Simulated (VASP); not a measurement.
Input of a VASP 6.6.1 run:

Contents of INCAR:

```
SYSTEM = Si
AGGAC = 1.0
AGGAX = 1.0
ALDAC = 0.0
ALDAX = 1.0
ALGO = Normal
EDIFF = 1E-6
ENCUT = 520
GGA = B5
ISIF = 2
ISMEAR = -1
IVDW = 12
LASPH = .TRUE.
LCHARG = .FALSE.
LREAL = .FALSE.
LWAVE = .FALSE.
NBANDS = 11
NELM = 100
PREC = Accurate
SIGMA = 0.05
VDW_A1 = 0.4298
VDW_A2 = 4.2359
VDW_S6 = 1.0
VDW_S8 = 2.6996
```

File KPOINTS:

```
k-points
0
G
  8 8 8
  0 0 0
```

POSCAR

```
Si
1.0
    0.0000000000      2.6850649043      2.6850649043
    2.6850649043      0.0000000000      2.6850649043
    2.6850649043      2.6850649043      0.0000000000
Si
2
Direct
    0.5000000000      0.5000000000      0.5000000000
    0.7500000000      0.7500000000      0.7500000000
```

Potentials or basis: VASP PAW PBE potentials, release 64 (Si).

Run with:

```sh
$ cat potpaw_PBE.64/Si/POTCAR > POTCAR
$ mpirun -np 1 vasp_std > vasp.out
```

(1) Estimate the pressure.

(2) Estimate the band gap on the k mesh.

Answers

(1) 2.4 GPa.

(2) 0.79 eV, indirect (least direct gap 2.72 eV).

Caveat: the PAW data sets were made with another functional, which shifts forces and pressure a little.

The BLYP+D3(BJ) single point behind this (2 atoms in its input) took 13 s of wall time on one MPI rank of Intel Xeon 6975P-C. The host was shared, so the time is rough.
